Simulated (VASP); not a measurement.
# Sr2Mg (Cmcm) in VASP: single point with PBEsol

Aim: the single point of Sr2Mg with PBEsol.

Everything below comes from runs of VASP 6.6.1. Logs are shortened: lines on timing, memory, paths and dates and some standing lists are left out, and cuts for length are marked.

### Step 1. The cell of the first run

It takes space group Cmcm (No. 63, orthorhombic). Conventional cell: a = 14.800 Å, b = 5.932 Å, c = 5.926 Å, α = 90.00°, β = 90.00°, γ = 90.00°. Within 4.7 Å of Sr (site symmetry m) lie 4 Mg at 3.60 to 3.65 Å and 9 Sr at 4.17 to 4.38 Å. Within 4.7 Å of Mg (site symmetry m2m) lie 8 Sr at 3.60 to 3.65 Å and 4 Mg at 4.12 to 4.26 Å.

### Step 2. Single point, PBEsol

Contents of INCAR:

```
SYSTEM = Sr2Mg
ALGO = Normal
EDIFF = 1E-6
ENCUT = 600
GGA = PS
GGA_COMPAT = .FALSE.
ISIF = 2
ISMEAR = 0
LASPH = .TRUE.
LCHARG = .FALSE.
LREAL = .FALSE.
LWAVE = .FALSE.
NBANDS = 31
NELM = 120
PREC = Accurate
SIGMA = 0.05
```

Contents of KPOINTS:

```
k-points
0
G
  4 4 4
  0 0 0
```

Contents of POSCAR:

```
Sr2Mg
1.0
    7.3998150000     -2.9660560000      0.0000000000
    7.3998150000      2.9660560000      0.0000000000
    0.0000000000      0.0000000000      5.9260590000
Sr Mg
4 2
Direct
    0.8939430000      0.3881290000      0.7500000000
    0.6118710000      0.1060570000      0.7500000000
    0.3881290000      0.8939430000      0.2500000000
    0.1060570000      0.6118710000      0.2500000000
    0.2585540000      0.7414460000      0.7500000000
    0.7414460000      0.2585540000      0.2500000000
```

Potentials or basis: VASP PAW PBE potentials, release 64 (Sr_sv, Mg).

The run is started by

```
> cat potpaw_PBE.64/Sr_sv/POTCAR potpaw_PBE.64/Mg/POTCAR > POTCAR
> mpirun -np 1 vasp_std > vasp.out
```

OUTCAR:

```text
SYSTEM = Sr2Mg
   EDIFF = 1E-6
   ENCUT = 600
   GGA = PS
   ISIF = 2
   ISMEAR = 0
   LASPH = .TRUE.
   LREAL = .FALSE.
   NELM = 120
   PREC = Accurate

 ion  position               nearest neighbor table
   1  0.894  0.388  0.750-   5 3.60   6 3.63   6 3.63   5 3.65   3 4.17   3 4.17   2 4.17   3 4.22
                             3 4.22   4 4.38   4 4.38   2 4.38   2 4.38
   2  0.612  0.106  0.750-   5 3.60   6 3.63   6 3.63   5 3.65   4 4.17   4 4.17   1 4.17   4 4.22
                             4 4.22   3 4.38   3 4.38   1 4.38   1 4.38
   3  0.388  0.894  0.250-   6 3.60   5 3.63   5 3.63   6 3.65   1 4.17   1 4.17   4 4.17   1 4.22
                             1 4.22   2 4.38   2 4.38   4 4.38   4 4.38
   4  0.106  0.612  0.250-   6 3.60   5 3.63   5 3.63   6 3.65   2 4.17   2 4.17   3 4.17   2 4.22
                             2 4.22   1 4.38   1 4.38   3 4.38   3 4.38
   5  0.259  0.741  0.750-   1 3.60   2 3.60   4 3.63   3 3.63   4 3.63   3 3.63   1 3.65   2 3.65

   6  0.741  0.259  0.250-   3 3.60   4 3.60   2 3.63   1 3.63   2 3.63   1 3.63   4 3.65   3 3.65

  LATTYP: Found a base centered orthorhombic cell.
 ALAT       =     5.9321120000
 B/A-ratio  =     2.4948332061
 C/A-ratio  =     0.9989796214

  Lattice vectors:

 A1 = (  -7.3998150000,  -2.9660560000,   0.0000000000)
 A2 = (   7.3998150000,  -2.9660560000,   0.0000000000)
 A3 = (   0.0000000000,   0.0000000000,   5.9260590000)

Analysis of symmetry for initial positions (statically):
=====================================================================
 Subroutine PRICEL returns:
 Original cell was already a primitive cell.

 Routine SETGRP: Setting up the symmetry group for a
 base centered orthorhombic supercell.

 Subroutine GETGRP returns: Found  8 space group operations
 (whereof  4 operations were pure point group operations)
 out of a pool of  8 trial point group operations.

The static configuration has the point symmetry C_2h.
 The point group associated with its full space group is D_2h.

Analysis of symmetry for dynamics (positions and initial velocities):
=====================================================================
 Subroutine PRICEL returns:
 Original cell was already a primitive cell.

 Routine SETGRP: Setting up the symmetry group for a
 base centered orthorhombic supercell.

 Subroutine GETGRP returns: Found  8 space group operations
 (whereof  4 operations were pure point group operations)
 out of a pool of  8 trial point group operations.

The dynamic configuration has the point symmetry C_2h.
 The point group associated with its full space group is D_2h.

 Subroutine INISYM returns: Found  8 space group operations
 (whereof  4 operations are pure point group operations),
 and found     1 'primitive' translations

----------------------------------------------------------------------------------------

                                     Primitive cell

  volume of cell :     260.1334

  direct lattice vectors                    reciprocal lattice vectors
     7.399815000 -2.966056000  0.000000000     0.067569257 -0.168574026  0.000000000
     7.399815000  2.966056000  0.000000000     0.067569257  0.168574026  0.000000000
     0.000000000  0.000000000  5.926059000     0.000000000  0.000000000  0.168746211

  length of vectors
     7.972123320  7.972123320  5.926059000     0.181611692  0.181611692  0.168746211

  position of ions in fractional coordinates (direct lattice)
     0.893943000  0.388129000  0.750000000
     0.611871000  0.106057000  0.750000000
     0.388129000  0.893943000  0.250000000
     0.106057000  0.611871000  0.250000000
     0.258554000  0.741446000  0.750000000
     0.741446000  0.258554000  0.250000000

  ion indices of the primitive-cell ions
   primitive index   ion index
                 1           1
                 2           2
                 3           3
                 4           4
                 5           5
                 6           6

----------------------------------------------------------------------------------------

 KPOINTS: k-points

Automatic generation of k-mesh.
 Grid dimensions read from file:
 generate k-points for:    4    4    4

 Generating k-lattice:

  Cartesian coordinates                     Fractional coordinates (reciprocal lattice)
     0.016892314 -0.042143506  0.000000000     0.250000000  0.000000000  0.000000000
     0.016892314  0.042143506  0.000000000     0.000000000  0.250000000  0.000000000
     0.000000000  0.000000000  0.042186553     0.000000000  0.000000000  0.250000000

  Length of vectors
     0.045402923  0.045402923  0.042186553

  Shift w.r.t. Gamma in fractional coordinates (k-lattice)
     0.000000000  0.000000000  0.000000000

 Subroutine IBZKPT returns following result:
 ===========================================

 Found     21 irreducible k-points:

 Following reciprocal coordinates:
            Coordinates               Weight
  0.000000  0.000000  0.000000      1.000000
  0.250000  0.000000  0.000000      4.000000
  0.500000  0.000000  0.000000      2.000000
  0.250000  0.250000  0.000000      2.000000
  0.500000  0.250000  0.000000      4.000000
 -0.250000  0.250000  0.000000      2.000000
[... 13 lines left out ...]
 -0.250000  0.250000  0.500000      2.000000
  0.500000  0.500000  0.500000      1.000000
   k-points           NKPTS =     21   k-points in BZ     NKDIM =     21   number of bands    NBANDS=     31
   number of dos      NEDOS =    301   number of ions     NIONS =      6
   total plane-waves  NPLWV = 196608
   dimension x,y,z NGX =    64 NGY =   64 NGZ =   48
   dimension x,y,z NGXF=   128 NGYF=  128 NGZF=   96
   ions per type =               4   2
   NGX,Y,Z   is equivalent  to a cutoff of  13.35, 13.35, 13.47 a.u.
   NGXF,Y,Z  is equivalent  to a cutoff of  26.69, 26.69, 26.93 a.u.
 SYSTEM =  Sr2Mg
   PREC   = accura    normal or accurate (medium, high low for compatibility)
   ISTART =      0    job   : 0-new  1-cont  2-samecut
   ICHARG =      2    charge: 1-file 2-atom 10-const
   ISPIN  =      1    spin polarized calculation?
   LNONCOLLINEAR =      F non collinear calculations
   LSORBIT =      F    spin-orbit coupling
   LASPH  =      T    aspherical Exc in radial PAW
   ENCUT  =  600.0 eV  44.10 Ry    6.64 a.u.  15.92 15.92 11.84*2*pi/ulx,y,z
   NELM   =    120;   NELMIN=  2; NELMDL= -5     # of ELM steps
   EDIFF  = 0.1E-05   stopping-criterion for ELM
   LREAL  =      F    real-space projection
   EDIFFG = 0.1E-04   stopping-criterion for IOM
   NSW    =      0    number of steps for IOM
   IBRION =     -1    ionic relax: 0-MD 1-quasi-New 2-CG
   NFREE  =      0    steps in history (QN), initial steepest desc. (CG)
   ISIF   =      2    stress and relaxation
   ISYM   =      2    0-nonsym 1-usesym 2-fastsym
   POTIM  = 0.5000    time-step for ionic-motion
   TEBEG  =    0.0;   TEEND  =   0.0 temperature during run
   PSTRESS=    0.0 pullay stress
   NELECT =      44.0000    total number of electrons
   NUPDOWN=      -1.0000    fix difference up-down
   EMIN   =  10.00;   EMAX   =-10.00  energy-range for DOS
   EFERMI =   0.00;   METHOD = LEGACY
   ISMEAR =     0;   SIGMA  =   0.05  broadening in eV -4-tet -1-fermi 0-gaus
   EFERMI_NEDOS =   21; number of points for ismear=-14 and -15
   IALGO  =     38    algorithm
   IMIX   =      4    mixing-type and parameters
     AMIX     =   0.40;   BMIX     =  1.00
     AMIX_MAG =   1.60;   BMIX_MAG =  1.00
  volume/ion in A,a.u.               =      43.36       292.58
  Fermi-wavevector in a.u.,A,eV,Ry     =   0.905372  1.710905 11.152671  0.819698
  Thomas-Fermi vector in A             =   2.028932
   LORBIT       =      0    0 simple, 1 ext, 2 COOP (PROOUT), +10 PAW based schemes
   GGA     = PS    functional components
   LHFCALC =     F    Hartree Fock is set to
   AEXX    =    0.0000 exact exchange contribution
   IVDW    =     0    specifies the selected vdW correction
   LEPSILON=     F    determine dielectric tensor
   LRPA    =     F    only Hartree local field effects (RPA)
 non-spin polarized calculation
 Gauss-broadening in eV      SIGMA  =   0.05
  energy-cutoff  :      600.00
  volume of cell :      260.13
 maximum number of plane-waves:      8708
   NGX = 31   NGY = 31   NGZ = 23

 number of electron      44.0000001 magnetization

 Free energy of the ion-electron system (eV)
  ---------------------------------------------------
  ext. energy  EPLUGINS =         0.00000000
  ---------------------------------------------------
  free energy    TOTEN  =       -10.97118269 eV

  energy without entropy =      -10.95797467  energy(sigma->0) =      -10.96457868

 E-fermi :   1.5917     XC(G=0):  -7.7103

 val. band max:        1.4861599349   @ k =   0.0000   0.0000   0.2500
 cond. band min:       1.5936856292   @ k =   0.5000   0.2500   0.2500
 fundamental gap:      0.1075256942
 Fermi energy:         1.5917102243

 k-point     1 :       0.0000    0.0000    0.0000
  band No.  band energies     occupation
      1     -34.6367      2.00000
      2     -34.6268      2.00000
      3     -34.6211      2.00000
      4     -34.6179      2.00000
      5     -16.7320      2.00000
      6     -16.7209      2.00000
[... 23 lines left out ...]
     30       4.1962      0.00000
     31       4.1994      0.00000

 k-point     2 :       0.2500    0.0000    0.0000
  band No.  band energies     occupation
      1     -34.6341      2.00000
      2     -34.6258      2.00000
      3     -34.6226      2.00000
      4     -34.6200      2.00000
      5     -16.7179      2.00000
      6     -16.7020      2.00000
[... 23 lines left out ...]
     30       4.0807      0.00000
     31       4.2169      0.00000

 k-point     3 :       0.5000    0.0000    0.0000
  band No.  band energies     occupation
      1     -34.6283      2.00000
      2     -34.6276      2.00000
      3     -34.6236      2.00000
      4     -34.6229      2.00000
      5     -16.6917      2.00000
      6     -16.6907      2.00000
[... 23 lines left out ...]
     30       3.8803      0.00000
     31       4.0162      0.00000

 k-point     4 :       0.2500    0.2500    0.0000
  band No.  band energies     occupation
      1     -34.6355      2.00000
      2     -34.6281      2.00000
      3     -34.6211      2.00000
      4     -34.6179      2.00000
      5     -16.7174      2.00000
      6     -16.7170      2.00000
[... 23 lines left out ...]
     30       3.7981      0.00000
     31       4.0032      0.00000

 k-point     5 :       0.5000    0.2500    0.0000
  band No.  band energies     occupation
      1     -34.6320      2.00000
      2     -34.6279      2.00000
      3     -34.6233      2.00000
      4     -34.6193      2.00000
      5     -16.7056      2.00000
      6     -16.6961      2.00000
[... 23 lines left out ...]
     30       3.6984      0.00000
     31       3.7167      0.00000
[... 440 lines left out ...]
     30       3.8426      0.00000
     31       4.0132      0.00000

 k-point    19 :       0.5000    0.2500    0.5000
  band No.  band energies     occupation
      1     -34.6267      2.00000
      2     -34.6267      2.00000
      3     -34.6244      2.00000
      4     -34.6244      2.00000
      5     -16.7138      2.00000
      6     -16.7138      2.00000
[... 23 lines left out ...]
     30       3.4477      0.00000
     31       3.9601      0.00000

 k-point    20 :      -0.2500    0.2500    0.5000
  band No.  band energies     occupation
      1     -34.6272      2.00000
      2     -34.6272      2.00000
      3     -34.6240      2.00000
      4     -34.6240      2.00000
      5     -16.7345      2.00000
      6     -16.7345      2.00000
[... 23 lines left out ...]
     30       3.3924      0.00000
     31       3.9849      0.00000

 k-point    21 :       0.5000    0.5000    0.5000
  band No.  band energies     occupation
      1     -34.6256      2.00000
      2     -34.6256      2.00000
      3     -34.6256      2.00000
      4     -34.6256      2.00000
      5     -16.6752      2.00000
      6     -16.6752      2.00000
[... 23 lines left out ...]
     30       3.5717      0.00000
     31       3.9279      0.00000

------------------------ aborting loop because EDIFF is reached ----------------------------------------

  FORCE on cell =-STRESS in cart. coord.  units (eV):
  Direction    XX          YY          ZZ          XY          YZ          ZX
  --------------------------------------------------------------------------------------
  -------------------------------------------------------------------------------------
  Total       -1.4993263     -1.4212940     -1.4359491      0.0000000      0.0000000      0.0000000
  in kB       -9.2344399     -8.7538344     -8.8440959      0.0000000      0.0000000      0.0000000
  external PRESSURE =      -8.9441234 kB  Pullay stress =       0.0000000 kB

 VOLUME and BASIS-vectors are now :
 -----------------------------------------------------------------------------
  energy-cutoff  :      600.00
  volume of cell :      260.13
      direct lattice vectors                 reciprocal lattice vectors
     7.399815000 -2.966056000  0.000000000     0.067569257 -0.168574026  0.000000000
     7.399815000  2.966056000  0.000000000     0.067569257  0.168574026  0.000000000
     0.000000000  0.000000000  5.926059000     0.000000000  0.000000000  0.168746211

 POSITION                                       TOTAL-FORCE (eV/Angst)
 -----------------------------------------------------------------------------------
      9.48710     -1.50027      4.44454         0.038090      0.009250     -0.000000
      5.31253     -1.50027      4.44454        -0.038090      0.009250     -0.000000
      9.48710      1.50027      1.48151         0.038090     -0.009250      0.000000
      5.31253      1.50027      1.48151        -0.038090     -0.009250      0.000000
      7.39982      1.43228      4.44454         0.000000      0.036919     -0.000000
      7.39982     -1.43228      1.48151         0.000000     -0.036919     -0.000000
 -----------------------------------------------------------------------------------
    total drift:                                0.000000     -0.000000     -0.000000

  FREE ENERGIE OF THE ION-ELECTRON SYSTEM (eV)
  ---------------------------------------------------
  free  energy   TOTEN  =       -10.9711826923 eV

  energy  without entropy=      -10.9579746692  energy(sigma->0) =      -10.96457868
```

It took 4.5 min on 1 thread of Intel Xeon 8259CL, shared host; peak memory 0.55 GiB.

What came out:

```
Free energy            : -10.9712 eV
Pressure               : -0.9 GPa
Largest force          : 0.039 eV/Å
Band gap on the k mesh : zero (bands 22 and 23 overlap by 0.63 eV)
```

Forces on the atoms (eV/Å):
```
Sr   0.038  0.009  0.000
Sr  -0.038  0.009  0.000
Sr   0.038 -0.009  0.000
Sr  -0.038 -0.009  0.000
Mg   0.000  0.037  0.000
Mg   0.000 -0.037  0.000
```

Caveat: the PAW data sets were made with another functional, which shifts forces and pressure a little.

The gap in the log of VASP goes by the Fermi energy; the results here count the filled bands.